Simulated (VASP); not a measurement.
# Band edges against the vacuum: H-terminated Si(111)

Where do the bulk band edges lie against the vacuum outside H-terminated Si(111)?

Method: PBE; plane waves and PAW (Si), in the first sound run; inputs show where later runs differ, in VASP 6.6.1.

**Measured values to reproduce.**

For Si, diamond cubic (unstructured n-type silicon wafer, reference for black silicon, 300 K), “Enhanced near-infrared absorber: two-step fabricated structured black silicon and its device application” (2018, pmc:6179974) gives, by absorptance spectroscopy with Tauc analysis: band gap (indirect optical gap from Tauc plot of Kubelka-Munk function) 1.12 eV [Extrapolated Tauc tangent of Kubelka-Munk function at room temperature; phonon-assisted …].

This is a report of a sequence of runs, with most program output left out.

## Step 1: The structure

The structure is cubic, space group Fd-3m (No. 227). The conventional cell has a = 5.430 Å, b = 5.430 Å, c = 5.430 Å, α = 90.00°, β = 90.00°, γ = 90.00°. Nearest to Si lie 4 Si at 2.35 Å.

Structure file:

```xyz
2
Lattice="0.0000 2.7150 2.7150 2.7150 0.0000 2.7150 2.7150 2.7150 0.0000" Properties=species:S:1:pos:R:3 pbc="T T T"
Si    0.0000    0.0000    0.0000
Si    1.3575    1.3575    1.3575
```

## Step 2: Relaxing the bulk crystal

First cell and atoms are relaxed at a raised cutoff, so that later runs start from this functional's own cell.

Input file INCAR:

```
SYSTEM = Si
PREC = Accurate
ENCUT = 350
EDIFF = 1E-06
NELM = 120
ISMEAR = 0
SIGMA = 0.03
LREAL = .FALSE.
ALGO = Normal
GGA = PE
NBANDS = 10
LORBIT = 11
LWAVE = .FALSE.
LCHARG = .FALSE.
KPAR = 4
IBRION = 2
NSW = 40
ISIF = 3
EDIFFG = -0.02
POTIM = 0.4
```

Input file POSCAR:

```
Si
1.0
    0.0000000000      2.7150000000      2.7150000000
    2.7150000000      0.0000000000      2.7150000000
    2.7150000000      2.7150000000      0.0000000000
Si
2
Direct
    0.0000000000      0.0000000000      0.0000000000
    0.2500000000      0.2500000000      0.2500000000
```

Input file KPOINTS:

```
Automatic mesh
0
Gamma
6 6 6
0 0 0
```

The projector-augmented-wave data sets are Si (PBE family, release 64).

Started as:

```console
$ mpirun -np 4 vasp_std
```

Elapsed: 2 s, on 4 MPI ranks of Intel Xeon 6975P-C (Granite Rapids), shared host; peak memory 0.47 GiB.

The run keeps the 48 symmetry operations of its start, so it cannot find a distortion of lower symmetry.

Relaxation path:

```tsv
step	energy less that of the first step (eV)	largest force (eV/Å)	pressure (GPa)	volume (Å³)
1	0.0000	0.0000	2.01	40.03
2	-0.0046	0.0000	-0.67	41.20
3	-0.0053	0.0000	0.01	40.89
```

```tsv
conventional cell, symmetrised	before	after	change
a (Å)	5.430	5.469	+0.7 %
b (Å)	5.430	5.469	+0.7 %
c (Å)	5.430	5.469	+0.7 %
volume (Å³/atom)	20.01	20.44	+2.2 %
```

The relaxed structure:

```cif
data_structure
_symmetry_space_group_name_H-M 'P 1'
_symmetry_Int_Tables_number 1
_cell_length_a 3.8669
_cell_length_b 3.8669
_cell_length_c 3.8669
_cell_angle_alpha 60.000
_cell_angle_beta 60.000
_cell_angle_gamma 60.000
_cell_volume 40.89
loop_
_atom_site_label
_atom_site_type_symbol
_atom_site_fract_x
_atom_site_fract_y
_atom_site_fract_z
_atom_site_occupancy
Si1 Si 0.00000 0.00000 0.00000 1
Si2 Si 0.25000 0.25000 0.25000 1
```

Numbers from this step:

```
electronic cycles   : 21
electrons           : 8
free energy (TOTEN) : -10.82 eV
Fermi energy        : 5.809 eV
```

The run ended after 3 ionic steps, 0.005 eV below its first step, once forces and stress met EDIFFG = -0.02.

## Step 3: Band edges of the bulk

A static bulk run at the slab's cutoff gives the band edges and the core potentials that tie them to the slab.

Input file INCAR:

```
SYSTEM = Si
PREC = Normal
ENCUT = 320
EDIFF = 1E-06
NELM = 120
ISMEAR = 0
SIGMA = 0.03
LREAL = .FALSE.
ALGO = Normal
GGA = PE
NBANDS = 10
LORBIT = 11
LWAVE = .FALSE.
LCHARG = .FALSE.
KPAR = 4
```

Input file POSCAR:

```
Si
1.0
    0.0000000000      2.7343443264      2.7343443264
    2.7343443264      0.0000000000      2.7343443264
    2.7343443264      2.7343443264      0.0000000000
Si
2
Direct
    0.0000000000      0.0000000000      0.0000000000
    0.2500000000      0.2500000000      0.2500000000
```

Input file KPOINTS:

```
Automatic mesh
0
Gamma
14 14 14
0 0 0
```

Started as:

```console
$ mpirun -np 4 vasp_std
```

Elapsed: 1.8 s, on 4 MPI ranks; peak memory 0.45 GiB; 5.2 s of CPU time.

The gap is read on the k-mesh alone, so it is an upper bound where the band edges lie off the mesh.

This step gave:

| Property | Result |
| --- | --- |
| electronic cycles | 11 |
| free energy (TOTEN) | -10.85 eV |
| Fermi energy | 5.748 eV |
| metallic | no |
| gap on the k-mesh | 0.6138 eV |
| least direct gap on the k-mesh | 2.559 eV |

## Step 4: Surface relaxation

This step: PBE; plane waves and PAW (Si, H) (VASP 6.6.1).

System of this step: H-terminated Si(111). The cell holds 12 atoms: 10 Si and 2 H. Cell: a = 3.867 Å, b = 3.867 Å, c = 32.359 Å, α = 90.0°, β = 90.0°, γ = 60.0°. It derives from Si. 10 layers of Si at this functional's lattice, H on top and H below. Vacuum lies along c.

All atoms relax at the fixed cell.

Input file INCAR:

```
SYSTEM = Si5H
PREC = Normal
ENCUT = 320
EDIFF = 1E-05
NELM = 120
ISMEAR = 0
SIGMA = 0.03
LREAL = .FALSE.
ALGO = Fast
GGA = PE
NBANDS = 33
LORBIT = 11
LWAVE = .FALSE.
LCHARG = .FALSE.
KPAR = 4
IBRION = 2
NSW = 60
ISIF = 2
EDIFFG = -0.03
POTIM = 0.4
MAXMIX = 40
IDIPOL = 3
LDIPOL = .TRUE.
DIPOL = 0.5 0.5 0.5
```

Input file POSCAR:

```
Si5H
1.0
    3.8669468306      0.0000000000      0.0000000000
    1.9334734153      3.3488741904      0.0000000000
    0.0000000000      0.0000000000     32.3587326797
Si H
10 2
Direct
    0.3333333300      0.3333333300      0.2926567000
    0.6666666700      0.6666666700      0.3170500300
    0.6666666700      0.6666666700      0.3902300200
    0.0000000000      0.0000000000      0.4146233500
    0.0000000000      0.0000000000      0.4878033400
    0.3333333300      0.3333333300      0.5121966600
    0.3333333300      0.3333333300      0.5853766500
    0.6666666700      0.6666666700      0.6097699800
    0.6666666700      0.6666666700      0.6829499700
    0.0000000000      0.0000000000      0.7073433000
    0.3333333300      0.3333333300      0.2472284700
    0.0000000000      0.0000000000      0.7527715300
```

Input file KPOINTS:

```
Automatic mesh
0
Gamma
9 9 1
0 0 0
```

The projector-augmented-wave data sets are Si and H (PBE family, release 64).

Started as:

```console
$ mpirun -np 4 vasp_std
```

It took 21 s on 4 MPI ranks; peak memory 0.97 GiB; 81 s of CPU time.

The run keeps the 12 symmetry operations of its start, so it cannot find a distortion of lower symmetry.

The steps of the relaxation:

```tsv
step	energy less that of the first step (eV)	largest force (eV/Å)
1	0.0000	0.8024
2	-0.0204	0.3318
3	-0.0261	0.0427
4	-0.0261	0.0423
5	-0.0262	0.0273
```

The atoms that moved most (Å):

```tsv
atom	dx	dy	dz	length
Si1	0.000	0.000	0.022	0.022
Si10	0.000	0.000	-0.022	0.022
H12	0.000	0.000	0.015	0.015
H11	0.000	0.000	-0.015	0.015
```

Final coordinates:

```xyz
12
Lattice="3.8669 0.0000 0.0000 1.9335 3.3489 0.0000 0.0000 0.0000 32.3587" Properties=species:S:1:pos:R:3
Si    1.9335    1.1163    9.4918
Si    3.8669    2.2326   10.2562
Si    3.8669    2.2326   12.6246
Si    0.0000    0.0000   13.4166
Si    0.0000    0.0000   15.7845
Si    1.9335    1.1163   16.5742
Si    1.9335    1.1163   18.9422
Si    3.8669    2.2326   19.7342
Si    3.8669    2.2326   22.1025
Si    0.0000    0.0000   22.8669
H     1.9335    1.1163    7.9846
H     0.0000    0.0000   24.3742
```

Numbers from this step:

- electronic cycles: 40
- electrons: 42
- free energy (TOTEN): -60.8022 eV
- Fermi energy: 0.4749 eV
- dipole moment: 0, 0, 0 e·Å
- gap on the k-mesh: 0.9207 eV
- least direct gap on the k-mesh: 1.619 eV

The run ended after 5 ionic steps, 0.026 eV below its first step, once the forces on the free atoms met EDIFFG = -0.03.

## Step 5: Vacuum level and density of states

A static run writes the electrostatic potential without exchange and correlation (LVHAR), which is flat in the vacuum and gives the level to count from. The dipole correction cancels the field that unlike faces would set up across the vacuum.

Input file INCAR:

```
SYSTEM = Si5H
PREC = Normal
ENCUT = 320
EDIFF = 1E-06
NELM = 120
ISMEAR = 0
SIGMA = 0.03
LREAL = .FALSE.
ALGO = Fast
GGA = PE
NBANDS = 33
LORBIT = 11
LWAVE = .FALSE.
LCHARG = .TRUE.
KPAR = 4
IDIPOL = 3
LDIPOL = .TRUE.
DIPOL = 0.5 0.5 0.5
LVHAR = .TRUE.
LVACPOTAV = .TRUE.
NEDOS = 1500
```

Input file POSCAR:

```
Si5H
1.0
    3.8669468306      0.0000000000      0.0000000000
    1.9334734153      3.3488741904      0.0000000000
    0.0000000000      0.0000000000     32.3587326797
Si H
10 2
Direct
    0.3333333300      0.3333333300      0.2933312560
    0.6666666700      0.6666666700      0.3169535027
    0.6666666700      0.6666666700      0.3901443248
    0.0000000000      0.0000000000      0.4146191463
    0.0000000000      0.0000000000      0.4877967762
    0.3333333300      0.3333333300      0.5122032238
    0.3333333300      0.3333333300      0.5853808537
    0.6666666700      0.6666666700      0.6098556752
    0.6666666700      0.6666666700      0.6830464973
    0.0000000000      0.0000000000      0.7066687440
    0.3333333300      0.3333333300      0.2467517525
    0.0000000000      0.0000000000      0.7532482475
```

KPOINTS is that of step 4.

Input file KPOINTS_OPT:

```
Line mode
14
Line-mode
Reciprocal
  0.00000000   0.00000000   0.00000000 GAMMA
  0.00000000  -0.50000000   0.00000000 M

  0.00000000  -0.50000000   0.00000000 M
  0.33333333  -0.33333333   0.00000000 K

  0.33333333  -0.33333333   0.00000000 K
  0.00000000   0.00000000   0.00000000 GAMMA
```

Started as:

```console
$ mpirun -np 4 vasp_std
```

The job ended after 27 s (4 MPI ranks; peak memory 1.1 GiB).

Numbers from this step:

| Quantity | Value |
| --- | --- |
| electronic cycles | 25 |
| Fermi energy | 0.4757 eV |
| least gap on mesh and path | 0.9208 eV |
| least direct gap on mesh and path | 1.619 eV |
| vacuum levels | 5.088, 5.088 eV |
| ionisation potentials of the upper and lower face | 4.744, 4.744 eV |
| electron affinities of the upper and lower face | 3.824, 3.824 eV |

Electronic bands along the path, in eV, zero at the valence-band top; v1 is the highest filled band, c1 the lowest empty one:

```tsv
point	v4	v3	v2	v1	c1	c2	c3	c4
Γ	-0.26	-0.26	0.00	0.00	1.62	1.78	2.04	2.37
0.46 of the way	-1.35	-0.94	-0.93	-0.61	1.52	1.79	2.12	2.39
M	-2.00	-1.57	-1.51	-1.22	0.94	1.20	1.32	1.68
0.54 of the way	-2.68	-2.50	-1.95	-1.63	1.54	2.57	2.66	2.67
K	-2.45	-2.24	-2.24	-2.12	2.08	2.08	2.18	3.13
0.46 of the way	-2.03	-2.00	-1.72	-0.90	2.29	2.31	3.10	3.11
Γ	-0.26	-0.26	0.00	0.00	1.62	1.78	2.04	2.37
```

Of the projections kept (Si, H), the largest for each band there; the rest of the weight can lie on other orbitals:

```tsv
point	v4	v3	v2	v1	c1	c2	c3	c4
Γ	Si 1.00	Si 1.00	Si 1.00	Si 1.00	Si 1.00	Si 0.99	Si 0.97	Si 0.97
M	Si 1.00	Si 1.00	Si 0.94	Si 1.00	Si 1.00	Si 1.00	Si 0.94	Si 1.00
K	Si 1.00	Si 0.99	Si 0.99	Si 1.00	Si 0.93	Si 0.93	Si 1.00	Si 0.86
Γ	Si 1.00	Si 1.00	Si 1.00	Si 1.00	Si 1.00	Si 0.99	Si 0.97	Si 0.97
```

The planar average of the electrostatic potential oscillates, so the rows of the table below give means over windows of 3.15 Å about each position, cut where the curve ends. Its maxima inside the range that stand out by 2 % of the span (Å: eV): 11.5: 2.03, 14.6: 2.05, 17.8: 2.05, 20.9: 2.03. Its minima: 9.9: -13.5, 13.0: -13.1, 16.2: -13.2, 19.3: -13.1, 22.5: -13.5.

Zero at the Fermi level. The planar average of the electrostatic potential by height; means over each step:

```tsv
height (Å)	planar average of the electrostatic potential (eV)
1.57	4.61
4.72	4.61
7.87	1.38
11.02	-5.72
14.17	-5.63
17.32	-5.64
20.47	-5.66
23.62	-3.30
26.77	4.59
29.92	4.61
```

Density of states in the PAW spheres, an atom over height of the layer and energy from the Fermi level.

Values in states/eV, 22 rows by 12 columns, each cell a mean:
```
0.000 0.000 0.000 0.000 0.000 0.000 0.000 0.000 0.000 0.000 0.000 0.000
0.000 0.004 0.002 0.007 0.005 0.007 0.007 0.005 0.007 0.002 0.004 0.000
0.000 0.038 0.028 0.034 0.038 0.024 0.024 0.038 0.034 0.028 0.038 0.000
0.016 0.077 0.104 0.082 0.107 0.125 0.125 0.107 0.082 0.104 0.077 0.016
0.017 0.148 0.164 0.202 0.232 0.211 0.211 0.232 0.202 0.164 0.148 0.017
0.022 0.196 0.233 0.201 0.225 0.219 0.219 0.225 0.201 0.233 0.196 0.022
0.057 0.229 0.333 0.324 0.254 0.328 0.328 0.254 0.324 0.333 0.229 0.057
0.057 0.278 0.345 0.345 0.304 0.245 0.245 0.304 0.345 0.345 0.278 0.057
0.083 0.224 0.247 0.301 0.287 0.251 0.251 0.287 0.301 0.247 0.224 0.083
0.084 0.254 0.243 0.221 0.234 0.263 0.263 0.234 0.221 0.243 0.254 0.084
0.134 0.218 0.165 0.146 0.173 0.181 0.181 0.173 0.146 0.165 0.218 0.134
0.246 0.350 0.266 0.159 0.171 0.188 0.188 0.171 0.159 0.266 0.350 0.246
0.150 0.177 0.114 0.134 0.130 0.114 0.114 0.130 0.134 0.114 0.177 0.150
0.031 0.029 0.022 0.079 0.074 0.041 0.041 0.074 0.079 0.022 0.029 0.031
0.066 0.056 0.050 0.061 0.058 0.092 0.092 0.058 0.061 0.050 0.056 0.066
0.039 0.059 0.069 0.097 0.088 0.119 0.119 0.088 0.097 0.069 0.059 0.039
0.045 0.084 0.105 0.101 0.095 0.070 0.070 0.095 0.101 0.105 0.084 0.045
0.093 0.158 0.195 0.137 0.138 0.157 0.157 0.138 0.137 0.195 0.158 0.093
0.081 0.215 0.327 0.311 0.298 0.298 0.298 0.298 0.311 0.327 0.215 0.081
0.034 0.117 0.148 0.084 0.168 0.116 0.116 0.168 0.084 0.148 0.117 0.034
0.018 0.063 0.038 0.059 0.046 0.053 0.053 0.046 0.059 0.038 0.063 0.018
0.032 0.142 0.045 0.081 0.039 0.052 0.052 0.039 0.081 0.045 0.142 0.032
```
Columns: height of the layer (Å) from 8 to 24.4 (not evenly spaced); rows upwards: energy from the Fermi level (eV) from -7.9 to 0.5.

Valence density in the ca plane at fractional y = 0.000, with atoms of Si and H within 0.2 Å of it. It is the smooth field of the valence electrons, not physical close to the nuclei.

Ten steps, logarithmic in the rise over the least value, from '0' (-0.1 e/Å³) to '9' (1.4 e/Å³), each cell a mean:
```
56765544444444445676578997544444444444444444
77765544555554455677777766544444444444444444
77766555566655555677766554444444444444444444
66666556677766555667655444444444444444444444
66666556778776556666654444444444444444444444
66666556678776556666655444444444444444444444
67766555667665555677665544444444444444444444
77765555556555555677776655444444444444444444
67765544455544455677677886544444444444444444
14765544444444445675078998544444444444444444
```
Columns run along c (16.0 Å, from fractional 0.48 to 0.98 of the cell), rows up along a (3.9 Å). Atoms in or near the plane, at fractional coordinates: Si at (0.49, 0.00), Si at (0.71, 0.00), H at (0.75, 0.00).

Electrostatic potential energy in the ca plane at fractional y = 0.000, with atoms of Si and H within 0.2 Å of it. With pseudopotentials it is smooth inside the atoms' cores, unlike the true potential.

Ten even steps from '0' (-55 eV) to '9' (5 eV), each cell a mean:
```
99999999999999999999999999999999850004872001
99999999999999999999999999999999985347887436
99999999999999999999999999999999998889998888
99999999999999999999999988899999989999999999
99999999999999999999999888889999888999999998
99999999999999999999999988889999889999999998
99999999999999999999999999999999998899999989
99999999999999999999999999999999987678998778
99999999999999999999999999999999872016884003
99999999999999999999999999999999840003871000
```
Columns run along c (16.0 Å, from fractional 0.02 to 0.52 of the cell; values clipped at the 3rd and 97th percentile), rows up along a (3.9 Å). Atoms in or near the plane, at fractional coordinates: Si at (0.41, 0.00), Si at (0.49, 0.00).

The map of layer states is cut here 0.5 eV above the Fermi level, so it leaves out the states above that.

The vacuum level lies 4.74 eV above the highest filled level at the upper face; both faces agree, as the slab has next to no dipole.

The program found no field-free point at its default tolerance, but its printed level agrees with the flat part of the planar average.

## Step 6: Lining up bulk and slab

This step: band edges against the vacuum, PBE; plane waves and PAW (VASP 6.6.1).

Derived from the runs above.

Numbers from this step:

```yaml
ionisation_energy: 4.650 eV
offset_spread: 0.003200 eV
bulk_gap: 0.6138 eV
slab_gap: 0.9208 eV
electron_affinity: 4.036 eV
```

The averaged core potentials of the four middle atoms lie -5.179 eV from those of the bulk run. The bulk valence top (5.617 eV), moved by that offset, is taken from the upper vacuum level (5.088 eV).

## Step 7: What came out

```json
{
  "ionisation energy": "4.65 eV",
  "electron affinity": "4.04 eV"
}
```

The bulk valence-band top lies 4.65 eV below the vacuum of H-terminated Si(111), and the conduction-band bottom 4.04 eV. The slab's least gap is 0.92 eV, against 0.61 eV in the bulk. Confinement widens it, surface states can narrow it, and the two gaps need not lie at the same wave vector; the faces' own affinities count to the slab's lowest empty state. The offsets of the four middle atoms spread by 0.00 eV; a shift common to all four would not show in it. The bulk edges are read on a mesh, so a band minimum between its points makes the gap too large and the affinity too small. One thickness was run. Semilocal band edges put the valence top too high and the gap too small.

Calculation against experiment:

| quantity | measured | PBE |
| --- | --- | --- |
| band gap (gap on the k-mesh) (eV) | 1.12 | 0.61 (-0.51 eV) |

Measured values from pmc:6179974 (2018).

How well it matches: The band gap is off by -0.51 eV. Local and semilocal functionals usually give gaps below the measured ones. The computed gap is read on a k-mesh, which can miss the band edges. An optical gap can lie under the band gap by the exciton's binding. Zero-point and thermal motion shift the measured gap.

[Lines on the potential files, build, host, timing and source positions are cut from VASP's logs without a mark.]

[Logs are printed without paths, hosts, clocks, repeated set-up lines and the standing remarks that a program may print on its own settings, such as how far it seeks lower states.]

[Hosts, paths, dates, database ids (printed as entryN), source tags and the programs' standing remarks are cut or masked in the printed files.]

[Runs that stopped without an error message from VASP are left out.]

[In band tables of VASP the shares of atoms and orbitals are scaled to a sum of 1 inside the atoms' spheres.]
